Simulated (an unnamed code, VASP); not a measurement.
# Cross-check of Cd3P2 (P4_2/nmc) between VASP and the unnamed code

Aim: how closely do two programs agree when they are given the same cell, functional and k mesh? Of the first pair: The structure shown is the start of the unnamed-code relaxation below; VASP solves that cell, so the two are compared at the walk's first step.

Main program and level: unnamed code; plane waves, with VASP 6.6.1 beside it; PBEsol.

## Step 1: The structure

The structure is tetragonal, space group P4_2/nmc (No. 137). Conventional cell: a = 8.803 Å, b = 8.803 Å, c = 12.350 Å, α = 90.00°, β = 90.00°, γ = 90.00°. Nearest to Cd lie 3 P at 2.55 to 2.61 Å. Cd has 4 P at 2.52 to 2.83 Å nearest. Nearest to Cd lie 4 P at 2.58 to 3.05 Å. Nearest to P lie 6 Cd at 2.52 to 3.05 Å. P has 4 Cd at 2.52 to 2.58 Å nearest. Nearest to P lie 6 Cd at 2.61 to 2.83 Å. Farther neighbours are not listed.

## Step 2: unnamed code: relaxation, PBEsol

The unnamed code runs on its PAW soft_1 files.

The two programs are compared at the cell with which this relaxation starts, whose forces are those of its first step.

input.yaml

```yaml
crystal:
  lattice:
    - [8.8025744, 0.0, 0.0]
    - [0.0, 8.8025744, 0.0]
    - [0.0, 0.0, 12.3496037]
  atoms:
    - { symbol: Cd, position: [0.71108111, 0.0, 0.88227152] }
    - { symbol: Cd, position: [0.5, 0.21108111, 0.38227152] }
    - { symbol: Cd, position: [0.5, 0.78891889, 0.38227152] }
    - { symbol: Cd, position: [0.21108111, 0.5, 0.61772848] }
    - { symbol: Cd, position: [0.78891889, 0.5, 0.61772848] }
    - { symbol: Cd, position: [0.28891889, 0.0, 0.88227152] }
    - { symbol: Cd, position: [0.0, 0.71108111, 0.11772848] }
    - { symbol: Cd, position: [0.0, 0.28891889, 0.11772848] }
    - { symbol: Cd, position: [0.7568562, 0.0, 0.1501748] }
    - { symbol: Cd, position: [0.2431438, 0.0, 0.1501748] }
    - { symbol: Cd, position: [0.0, 0.7568562, 0.8498252] }
    - { symbol: Cd, position: [0.5, 0.7431438, 0.6501748] }
    - { symbol: Cd, position: [0.5, 0.2568562, 0.6501748] }
    - { symbol: Cd, position: [0.7431438, 0.5, 0.3498252] }
    - { symbol: Cd, position: [0.2568562, 0.5, 0.3498252] }
    - { symbol: Cd, position: [0.0, 0.2431438, 0.8498252] }
    - { symbol: Cd, position: [0.5, 0.28532662, 0.10046824] }
    - { symbol: Cd, position: [0.5, 0.71467338, 0.10046824] }
    - { symbol: Cd, position: [0.28532662, 0.5, 0.89953176] }
    - { symbol: Cd, position: [0.78532662, 0.0, 0.60046824] }
    - { symbol: Cd, position: [0.21467338, 0.0, 0.60046824] }
    - { symbol: Cd, position: [0.0, 0.78532662, 0.39953176] }
    - { symbol: Cd, position: [0.0, 0.21467338, 0.39953176] }
    - { symbol: Cd, position: [0.71467338, 0.5, 0.89953176] }
    - { symbol: P, position: [0.0, 0.5, 0.25914914] }
    - { symbol: P, position: [0.0, 0.5, 0.75914914] }
    - { symbol: P, position: [0.5, 0.0, 0.24085086] }
    - { symbol: P, position: [0.5, 0.0, 0.74085086] }
    - { symbol: P, position: [0.0, 0.0, 0.2578301] }
    - { symbol: P, position: [0.5, 0.5, 0.7578301] }
    - { symbol: P, position: [0.5, 0.5, 0.2421699] }
    - { symbol: P, position: [0.0, 0.0, 0.7421699] }
    - { symbol: P, position: [0.25753858, 0.74246142, 0.5] }
    - { symbol: P, position: [0.75753858, 0.75753858, 0.0] }
    - { symbol: P, position: [0.24246142, 0.24246142, 0.0] }
    - { symbol: P, position: [0.74246142, 0.25753858, 0.5] }
    - { symbol: P, position: [0.24246142, 0.75753858, 0.0] }
    - { symbol: P, position: [0.74246142, 0.74246142, 0.5] }
    - { symbol: P, position: [0.25753858, 0.25753858, 0.5] }
    - { symbol: P, position: [0.75753858, 0.24246142, 0.0] }
basis:
  ecutwfc: 420
  xc_grid: 2
hamiltonian:
  xc: pbesol
  pseudopotentials: { kind: paw, paw: { folder: soft_1 }, xc_functional: pbe }
kpoints:
  mp_grid: { grid: [5, 5, 3] }
scf:
  occupations: { method: fermi_dirac, width: 0.05 }
  max_iter: 150
output:
  forces: true
  stress: true
relax:
  f_tol: 0.01
  max_steps: 60
  cell: {}
checkpoint:
  write: "../pbesol.run"
  compress: false
  write_wavefunctions: false
  write_every: 100000
```

The run is started by

```sh
$ dft run input.yaml --threads 4 --pin off --max-ram 13189MiB --backend cpu --events-out ev --progress --plain --runs-dir out
```

Numbers of over 12 decimals in the logs are rounded to 6 here.

The log of the run:

```text
Engine: dft, aarch64-unknown-linux-gnu
Pseudopotentials: kind: paw
Pseudopotential: Cd, paw, valence charge 20, recommended cutoff 420 eV (normal), soft_1/Cd.paw
Pseudopotential: P, paw, valence charge 5, recommended cutoff 420 eV (normal), soft_1/P.paw
Functional definition: PBEsol
  exchange = pbesol_x
  correlation = pbesol_c
Crystal: 40 atoms, lattice volume = 956.913 Å³
Basis set: ecut = 420 eV, 18713 PW (Γ), exchange–correlation on 120×120×180 points (8 copies of the dense FFT grid, shifted against one another)
Bands: 336, of which v1, the nominal top of the filled ones, is band 280 counted from 1 (279 counted from 0)
Symmetry: 16 space group operations
Space group: P42/nmc (ITA 137), of the structure as read, at distance tolerance 9.9e-5 Å
k-points: 12 of 75
Non-local potential: Cd, projectors of the file, l = 0: 3, l = 1: 2, l = 2: 2, l = 3: 1
Non-local potential: P, projectors of the file, l = 0: 2, l = 1: 2, l = 2: 1
PAW form: soft (Blöchl's): semilocal exchange-correlation on the pseudo side does not see the compensation charge
PAW frozen core: Cd, regenerated for the run's functional, and the local potential with it (the file was generated under x = pbe(κ = 0.804, μ = 0.219515), c = pbe(β = 0.066725))
PAW frozen core: P, regenerated for the run's functional, and the local potential with it (the file was generated under x = pbe(κ = 0.804, μ = 0.219515), c = pbe(β = 0.066725))
PAW one-centre angular grid: Cd, 590 points (default); XC on 64 Gauss nodes
PAW one-centre angular grid: P, 110 points (default); XC on 64 Gauss nodes
Initial density: superposition of atomic densities (chi_scale 0.1, normalization cell, long waves kept (reshape's long-wave potential 0.01 eV rms))
Initial wavefunctions: pseudopotential atomic-orbital guess
Functional: x = pbesol(κ = 0.804, μ = 0.123457), c = pbesol(β = 0.046)
SCF iter   1: F=—  HF=-208265.783437 eV  |F-HF|=—  |Δ(HF+E_count)|=         —  Δρ=2.97e-2  dr2=1.56e1  ethr=3.10e-3  ⟨swp⟩=7.1  Hψ=16144  notcnv=0  defer=191
preconditioner: auto → Resta (q_TF=auto, 2.495 Å⁻¹)  ε∞=5.9  [insulator: Δε(μ)=0.208 eV  Ē_g=10.370 eV  σ=0.050 eV  W_gap=0.67  n_scr=252 (ndim 8)  ℏωp=23.0 eV  f_vac=0.059  D(μ)=0.26/eV (n_scr^D=0)  ε∞_Penn≈5.9]
SCF iter   2: F=—  HF=-208261.954582 eV  |F-HF|=—  |Δ(HF+E_count)|=    3.83e0  Δρ=1.53e-2  dr2=3.37e0  ethr=2.79e-3  ⟨swp⟩=2.0  Hψ=4848  notcnv=0  defer=577
SCF iter   3: F=—  HF=-208261.061212 eV  |F-HF|=—  |Δ(HF+E_count)|=   8.93e-1  Δρ=4.09e-3  dr2=1.60e-1  ethr=6.01e-4  ⟨swp⟩=3.2  Hψ=5836  notcnv=0  defer=577
SCF iter   4: F=—  HF=-208261.044047 eV  |F-HF|=—  |Δ(HF+E_count)|=   1.72e-2  Δρ=1.54e-3  dr2=2.14e-2  ethr=2.85e-5  ⟨swp⟩=3.8  Hψ=6971  notcnv=0  defer=519
SCF iter   5: F=—  HF=-208261.046245 eV  |F-HF|=—  |Δ(HF+E_count)|=   2.20e-3  Δρ=3.31e-4  dr2=1.95e-3  ethr=3.81e-6  ⟨swp⟩=2.3  Hψ=6312  notcnv=0  defer=519
SCF iter   6: F=—  HF=-208261.047666 eV  |F-HF|=—  |Δ(HF+E_count)|=   1.42e-3  Δρ=1.02e-4  dr2=1.64e-4  ethr=3.48e-7  ⟨swp⟩=2.0  Hψ=5722  notcnv=0  defer=519
SCF iter   7: F=—  HF=-208261.047824 eV  |F-HF|=—  |Δ(HF+E_count)|=   1.57e-4  Δρ=3.05e-5  dr2=1.09e-5  ethr=2.93e-8  ⟨swp⟩=2.0  Hψ=5722  notcnv=0  defer=519
SCF iter   8: F=—  HF=-208261.048106 eV  |F-HF|=—  |Δ(HF+E_count)|=   2.82e-4  Δρ=1.33e-5  dr2=1.67e-6  ethr=1.95e-9  ⟨swp⟩=2.0  Hψ=6634  notcnv=0  defer=519
SCF iter   9: F=—  HF=-208261.048107 eV  |F-HF|=—  |Δ(HF+E_count)|=   6.05e-7  Δρ=4.46e-6  dr2=2.41e-7  ethr=2.98e-10  ⟨swp⟩=2.0  Hψ=6586  notcnv=0  defer=519
SCF iter  10: F=-208261.048107 eV  HF=-208261.048107 eV  |F-HF|=5.65e-9  |Δ(HF+E_count)|=   1.25e-7  Δρ=1.30e-6  dr2=3.49e-8  ethr=1.79e-11  ⟨swp⟩=4.0  Hψ=12791  notcnv=0
SCF 1 converged in 10 iterations: F = -208261.048107 eV  dr2 = 3.49e-8
  greatest PAW one-centre occupation: 1.000 electrons in one spin orbital (limit 2), on the Cd atom at site 14 (counted from 0), in its partial waves of l = 0
relax step   1: F+E_penalty+E_count = -208261.04810679 eV  Δ(F+E_penalty+E_count) = +0.000e0 eV  max|allowed force component| = 2.881e-2 eV/Å  Δτ_max = 0.0000 Å  P = -1.914 GPa  Ω = 956.913 Å³  (10 SCF iters, dr2 threshold 1.00e-7 eV, accepted)
Crystal: 40 atoms, lattice volume = 902.784 Å³
Basis set: ecut = 420 eV, 17633 PW (Γ), exchange–correlation on 120×120×180 points (8 copies of the dense FFT grid, shifted against one another)
Initial density: handed on by an earlier stage of this run
Initial wavefunctions: those handed on with the density
iter 1 solved again at ethr=2.33e-5 eV; its pass at ethr=3.10e-3 eV (dr2=1.30e-1 eV) is discarded
SCF iter   1: F=—  HF=-208261.153941 eV  |F-HF|=—  |Δ(HF+E_count)|=         —  Δρ=3.60e-3  dr2=1.39e-1  ethr=2.33e-5  ⟨swp⟩=3.3  Hψ=19070  notcnv=0
[...]
Initial wavefunctions: pseudopotential atomic-orbital guess (no wavefunctions were taken with the density)
iter 1 solved again at ethr=7.17e-8 eV; its pass at ethr=3.10e-3 eV (dr2=4.01e-4 eV) is discarded
SCF iter   1: F=—  HF=-208261.249589 eV  |F-HF|=—  |Δ(HF+E_count)|=         —  Δρ=4.24e-5  dr2=3.09e-6  ethr=7.17e-8  ⟨swp⟩=4.8  Hψ=29043  notcnv=0
[...]
SCF converged after 5 iterations
Free energy (F): -208261.250175 eV
Harris-Foulkes:  -208261.250175 eV  (|F-HF|=1.75e-10)
Internal energy: -208261.244729 eV  (E = F + TS)
E sigma→0 (E₀):  -208261.247452 eV
Entropy (-TS):   -0.005446 eV (-0.136 meV/atom)
Fermi energy:    9.755678 eV
--- Per-component energies (eV) ---
  E_band       = -11294.072593
  E_kinetic    = 11660.152261
  E_local      = -89760.677048  (includes V_loc(G=0)·N_el)
  E_nonlocal   = 3455.197137
  E_hartree    = 41235.543319
  E_xc         = -4888.996699
  E_vxc        = -5677.060801  (∫ρ·V_xc dr)
  E_paw        = -105379.850132  (= ΣΔE_a)
  E_vpaw       = -13442.778584  (= ΣTr[D̂ρ^β])
  E_aug_tail   = 0.007638  (compensation charges beyond the density's cutoff)
  E_ewald      = -64591.565803
  E_core_change = 8.944598  (= ΣΔE_core)
  E_smearing   = -0.005446  (= −TS)
  E_closure    = -0.000000  (closes the sum)
  Σ components = -208261.250175   (vs F -208261.250175, Δ=0.00e0)
--- Forces (eV/Å), atoms counted from 1 ---
  atom   1  Cd     0.00119045    -0.00000000    -0.00357470
  atom   2  Cd     0.00000000     0.00119045    -0.00357470
  atom   3  Cd    -0.00000000    -0.00119045    -0.00357470
  atom   4  Cd     0.00119045    -0.00000000     0.00357470
  atom   5  Cd    -0.00119045     0.00000000     0.00357470
  atom   6  Cd    -0.00119045     0.00000000    -0.00357470
  atom   7  Cd     0.00000000     0.00119045     0.00357470
  atom   8  Cd    -0.00000000    -0.00119045     0.00357470
  atom   9  Cd     0.00231211     0.00000000     0.00306145
  atom  10  Cd    -0.00231211    -0.00000000     0.00306145
  atom  11  Cd    -0.00000000     0.00231211    -0.00306145
  atom  12  Cd     0.00000000    -0.00231211     0.00306145
  atom  13  Cd    -0.00000000     0.00231211     0.00306145
  atom  14  Cd    -0.00231211    -0.00000000    -0.00306145
  atom  15  Cd     0.00231211     0.00000000    -0.00306145
  atom  16  Cd     0.00000000    -0.00231211    -0.00306145
  atom  17  Cd     0.00000000     0.00131873     0.00278749
  atom  18  Cd    -0.00000000    -0.00131873     0.00278749
  atom  19  Cd     0.00131873    -0.00000000    -0.00278749
  atom  20  Cd     0.00131873    -0.00000000     0.00278749
  atom  21  Cd    -0.00131873     0.00000000     0.00278749
  atom  22  Cd     0.00000000     0.00131873    -0.00278749
  atom  23  Cd    -0.00000000    -0.00131873    -0.00278749
  atom  24  Cd    -0.00131873     0.00000000    -0.00278749
[...]
atom  33  P     -0.00023858     0.00023858    -0.00000000
  atom  34  P     -0.00023858    -0.00023858     0.00000000
  atom  35  P      0.00023858     0.00023858     0.00000000
  atom  36  P      0.00023858    -0.00023858     0.00000000
  atom  37  P      0.00023858    -0.00023858     0.00000000
  atom  38  P      0.00023858     0.00023858    -0.00000000
  atom  39  P     -0.00023858    -0.00023858     0.00000000
  atom  40  P     -0.00023858     0.00023858    -0.00000000
  max |Σ_I F_I| component: 1.95e-17 eV/Å
--- Stress (GPa, compression-positive) ---
       -0.002720       0.000000       0.000000
        0.000000      -0.002720       0.000000
        0.000000       0.000000       0.008027
  P = ⅓ Tr σ = 0.0009 GPa (0.009 kbar)
--- Relaxed structure (5 steps of the walk, 5 accepted, 1 SCFs on fresh bases) ---
  F+E_penalty+E_count = -208261.25017535 eV   max|allowed force component| = 3.575e-3 eV/Å   (the final SCF, on the basis selected at the relaxed cell)
  cell:  # Å, volume = 925.2355 Å³
    - [8.702721, 0, 0.0]
    - [0, 8.702721, 0.0]
    - [0.0, 0.0, 12.216371]
  atoms:
    - { symbol: Cd, position: [0.713593, 0, 0.881707] }
    - { symbol: Cd, position: [0.5, 0.213593, 0.381707] }
    - { symbol: Cd, position: [0.5, 0.786407, 0.381707] }
    - { symbol: Cd, position: [0.213593, 0.5, 0.618293] }
    - { symbol: Cd, position: [0.786407, 0.5, 0.618293] }
    - { symbol: Cd, position: [0.286407, 0, 0.881707] }
    - { symbol: Cd, position: [-1.0346175828832795e-19, 0.713593, 0.118293] }
    - { symbol: Cd, position: [-1.0346175828832761e-19, 0.286407, 0.118293] }
    - { symbol: Cd, position: [0.756222, 0, 0.147813] }
    - { symbol: Cd, position: [0.243778, 0, 0.147813] }
    - { symbol: Cd, position: [-1.0346175828832978e-19, 0.756222, 0.852187] }
    - { symbol: Cd, position: [0.5, 0.743778, 0.647813] }
    - { symbol: Cd, position: [0.5, 0.256222, 0.647813] }
    - { symbol: Cd, position: [0.743778, 0.5, 0.352187] }
    - { symbol: Cd, position: [0.256222, 0.5, 0.352187] }
    - { symbol: Cd, position: [-1.0346175828832879e-19, 0.243778, 0.852187] }
    - { symbol: Cd, position: [0.5, 0.283373, 0.102600] }
    - { symbol: Cd, position: [0.5, 0.716627, 0.102600] }
    - { symbol: Cd, position: [0.283373, 0.5, 0.897400] }
    - { symbol: Cd, position: [0.783373, 0, 0.602600] }
    - { symbol: Cd, position: [0.216627, 0, 0.602600] }
    - { symbol: Cd, position: [-1.0346175828832836e-19, 0.783373, 0.397400] }
    - { symbol: Cd, position: [-1.0346175828832835e-19, 0.216627, 0.397400] }
    - { symbol: Cd, position: [0.716627, 0.5, 0.897400] }
    - { symbol: P, position: [-1.0346175828832736e-19, 0.5, 0.258871] }
    - { symbol: P, position: [-1.0346175828832797e-19, 0.5, 0.758871] }
    - { symbol: P, position: [0.5, 0, 0.241129] }
    - { symbol: P, position: [0.5, 0, 0.741129] }
    - { symbol: P, position: [-1.0346175828832719e-19, 0, 0.256549] }
    - { symbol: P, position: [0.5, 0.5, 0.756549] }
    - { symbol: P, position: [0.5, 0.5, 0.243451] }
    - { symbol: P, position: [-1.034617582883282e-19, 0, 0.743451] }
    - { symbol: P, position: [0.256812, 0.743188, 0.500000] }
    - { symbol: P, position: [0.756812, 0.756812, 0] }
    - { symbol: P, position: [0.243188, 0.243188, 0] }
    - { symbol: P, position: [0.743188, 0.256812, 0.500000] }
    - { symbol: P, position: [0.243188, 0.756812, 0] }
    - { symbol: P, position: [0.743188, 0.743188, 0.500000] }
    - { symbol: P, position: [0.256812, 0.256812, 0.500000] }
    - { symbol: P, position: [0.756812, 0.243188, 0] }
```

Wall time 13 min (4 threads of Arm Neoverse N1, shared host); peak memory 6.2 GiB.

## Step 3: VASP: single point, PBEsol, start cell, pair 1

The same cell, functional, mesh and smearing now go to VASP, with its own data sets.

Lines of VASP's logs that name or quote its potential files are left out.

INCAR

```
SYSTEM = Cd3P2
PREC = Accurate
ENCUT = 400
EDIFF = 1E-06
NELM = 120
ISMEAR = -1
SIGMA = 0.05
LREAL = Auto
ALGO = Normal
GGA = PS
NBANDS = 216
LORBIT = 11
LWAVE = .FALSE.
LCHARG = .FALSE.
ISIF = 2
LASPH = .TRUE.
GGA_COMPAT = .FALSE.
KPAR = 4
```

POSCAR

```
Cd3P2
1.0
    8.8025740000      0.0000000000      0.0000000000
    0.0000000000      8.8025740000      0.0000000000
    0.0000000000      0.0000000000     12.3496040000
Cd P
24 16
Direct
    0.7110810997      0.0000000000      0.8822715287
    0.5000000000      0.2110810997      0.3822715287
    0.5000000000      0.7889189003      0.3822715287
    0.2110810997      0.5000000000      0.6177284713
    0.7889189003      0.5000000000      0.6177284713
    0.2889189003      0.0000000000      0.8822715287
    0.0000000000      0.7110810997      0.1177284713
    0.0000000000      0.2889189003      0.1177284713
    0.7568562048      0.0000000000      0.1501747950
    0.2431437952      0.0000000000      0.1501747950
    0.0000000000      0.7568562048      0.8498252050
    0.5000000000      0.7431437952      0.6501747950
    0.5000000000      0.2568562048      0.6501747950
    0.7431437952      0.5000000000      0.3498252049
    0.2568562048      0.5000000000      0.3498252049
    0.0000000000      0.2431437952      0.8498252050
    0.5000000000      0.2853266272      0.1004682417
    0.5000000000      0.7146733728      0.1004682417
    0.2853266272      0.5000000000      0.8995317583
    0.7853266272      0.0000000000      0.6004682417
    0.2146733728      0.0000000000      0.6004682417
    0.0000000000      0.7853266272      0.3995317583
    0.0000000000      0.2146733728      0.3995317583
    0.7146733728      0.5000000000      0.8995317583
    0.0000000000      0.5000000000      0.2591491193
    0.0000000000      0.5000000000      0.7591491193
    0.5000000000      0.0000000000      0.2408508807
    0.5000000000      0.0000000000      0.7408508807
    0.0000000000      0.0000000000      0.2578301094
    0.5000000000      0.5000000000      0.7578301094
    0.5000000000      0.5000000000      0.2421698907
    0.0000000000      0.0000000000      0.7421698907
    0.2575385904      0.7424614096      0.5000000000
    0.7575385904      0.7575385904      0.0000000000
    0.2424614096      0.2424614096      0.0000000000
    0.7424614096      0.2575385904      0.5000000000
    0.2424614096      0.7575385904      0.0000000000
    0.7424614096      0.7424614096      0.5000000000
    0.2575385904      0.2575385904      0.5000000000
    0.7575385904      0.2424614096      0.0000000000
```

KPOINTS

```
Automatic mesh
0
Gamma
5 5 3
0 0 0
```

The projector-augmented-wave data sets are Cd and P (PBE family, release 64).

The run is started by

```sh
$ mpirun -np 4 vasp_std
```

The log of the run:

```text
[banner, memory and clock lines left out]
running    4 mpi-ranks, on    1 nodes
[...]
|                                                                             |
|               ----> ADVICE to this user running VASP <----                  |
|                                                                             |
|     You enforced a specific xc type in the INCAR file but a different       |
|     [... a line on the potential file left out ...]
|     I HOPE YOU KNOW WHAT YOU ARE DOING!                                     |
|                                                                             |

 LDA part: xc-table for (Slater+PW92), standard interpolation
 POSCAR, INCAR and KPOINTS ok, starting setup
[...]
entering main loop
       N       E                     dE             d eps       ncg     rms          rms(c)
DAV:   1     0.230279288478E+04    0.23028E+04   -0.15619E+05  5256   0.130E+03
DAV:   2     0.804199767961E+01   -0.22948E+04   -0.22154E+04  5504   0.368E+02
DAV:   3    -0.130352365072E+03   -0.13839E+03   -0.13678E+03  5872   0.887E+01
DAV:   4    -0.132719674190E+03   -0.23673E+01   -0.23560E+01  5688   0.954E+00
[...]
DAV:  13    -0.121938057088E+03   -0.10324E-04   -0.49880E-05  5568   0.246E-02    0.248E-02
DAV:  14    -0.121938059899E+03   -0.28106E-05   -0.52207E-06  4384   0.724E-03    0.163E-02
DAV:  15    -0.121938060545E+03   -0.64629E-06   -0.18515E-06  3952   0.241E-03
   1 F= -.12193806E+03 E0= -.12193527E+03  d E =-.557443E-02
```

Hardware: 4 MPI ranks of Intel Xeon Platinum 8488C (Sapphire Rapids), shared host.

OUTCAR, selected parts (step 3):

```text
  Total      -12.4790825    -12.4790825    -12.2281575      0.0000000      0.0000000      0.0000000
  in kB      -20.8939638    -20.8939638    -20.4738354      0.0000000      0.0000000      0.0000000
  external PRESSURE =     -20.7539210 kB  Pullay stress =       0.0000000 kB

 POSITION                                       TOTAL-FORCE (eV/Angst)
 -----------------------------------------------------------------------------------
      6.25934      0.00000     10.89570         0.027071      0.000000      0.016286
      4.40129      1.85806      4.72090        -0.000000      0.027071      0.016286
      4.40129      6.94452      4.72090        -0.000000     -0.027071      0.016286
      1.85806      4.40129      7.62870         0.027071      0.000000     -0.016286
      6.94452      4.40129      7.62870        -0.027071      0.000000     -0.016286
      2.54323      0.00000     10.89570        -0.027071      0.000000      0.016286
      0.00000      6.25934      1.45390        -0.000000      0.027071     -0.016286
      0.00000      2.54323      1.45390        -0.000000     -0.027071     -0.016286
      6.66228      0.00000      1.85460        -0.005581      0.000000     -0.027333
      2.14029      0.00000      1.85460         0.005581      0.000000     -0.027333
      0.00000      6.66228     10.49500        -0.000000     -0.005581      0.027333
      4.40129      6.54158      8.02940        -0.000000      0.005581     -0.027333
      4.40129      2.26100      8.02940        -0.000000     -0.005581     -0.027333
      6.54158      4.40129      4.32020         0.005581      0.000000      0.027333
[...]
-----------------------------------------------------------------------------------
    total drift:                                0.000000      0.000000      0.000004

  FREE ENERGIE OF THE ION-ELECTRON SYSTEM (eV)
  ---------------------------------------------------
  free  energy   TOTEN  =      -121.9380605452 eV

  energy  without entropy=     -121.9324861184  energy(sigma->0) =     -121.93527333

[... 2 further parts left out ...]
[key lines of the parts left out:]
E-fermi :   2.5587
```

The run ends at a pressure of -2.08 GPa, with forces up to 0.035 eV/Å.

[end of part 1 of 2]

[Lines on the potential files, build, host, timing and source positions are cut from VASP's logs without a mark.]

[Logs are printed without paths, hosts, clocks, repeated set-up lines and the standing remarks that a program may print on its own settings, such as how far it seeks lower states.]

[Hosts, paths, dates, database ids (printed as entryN), source tags and the programs' standing remarks are cut or masked in the printed files.]

[VASP runs that did not converge can be left out without a line of their own.]
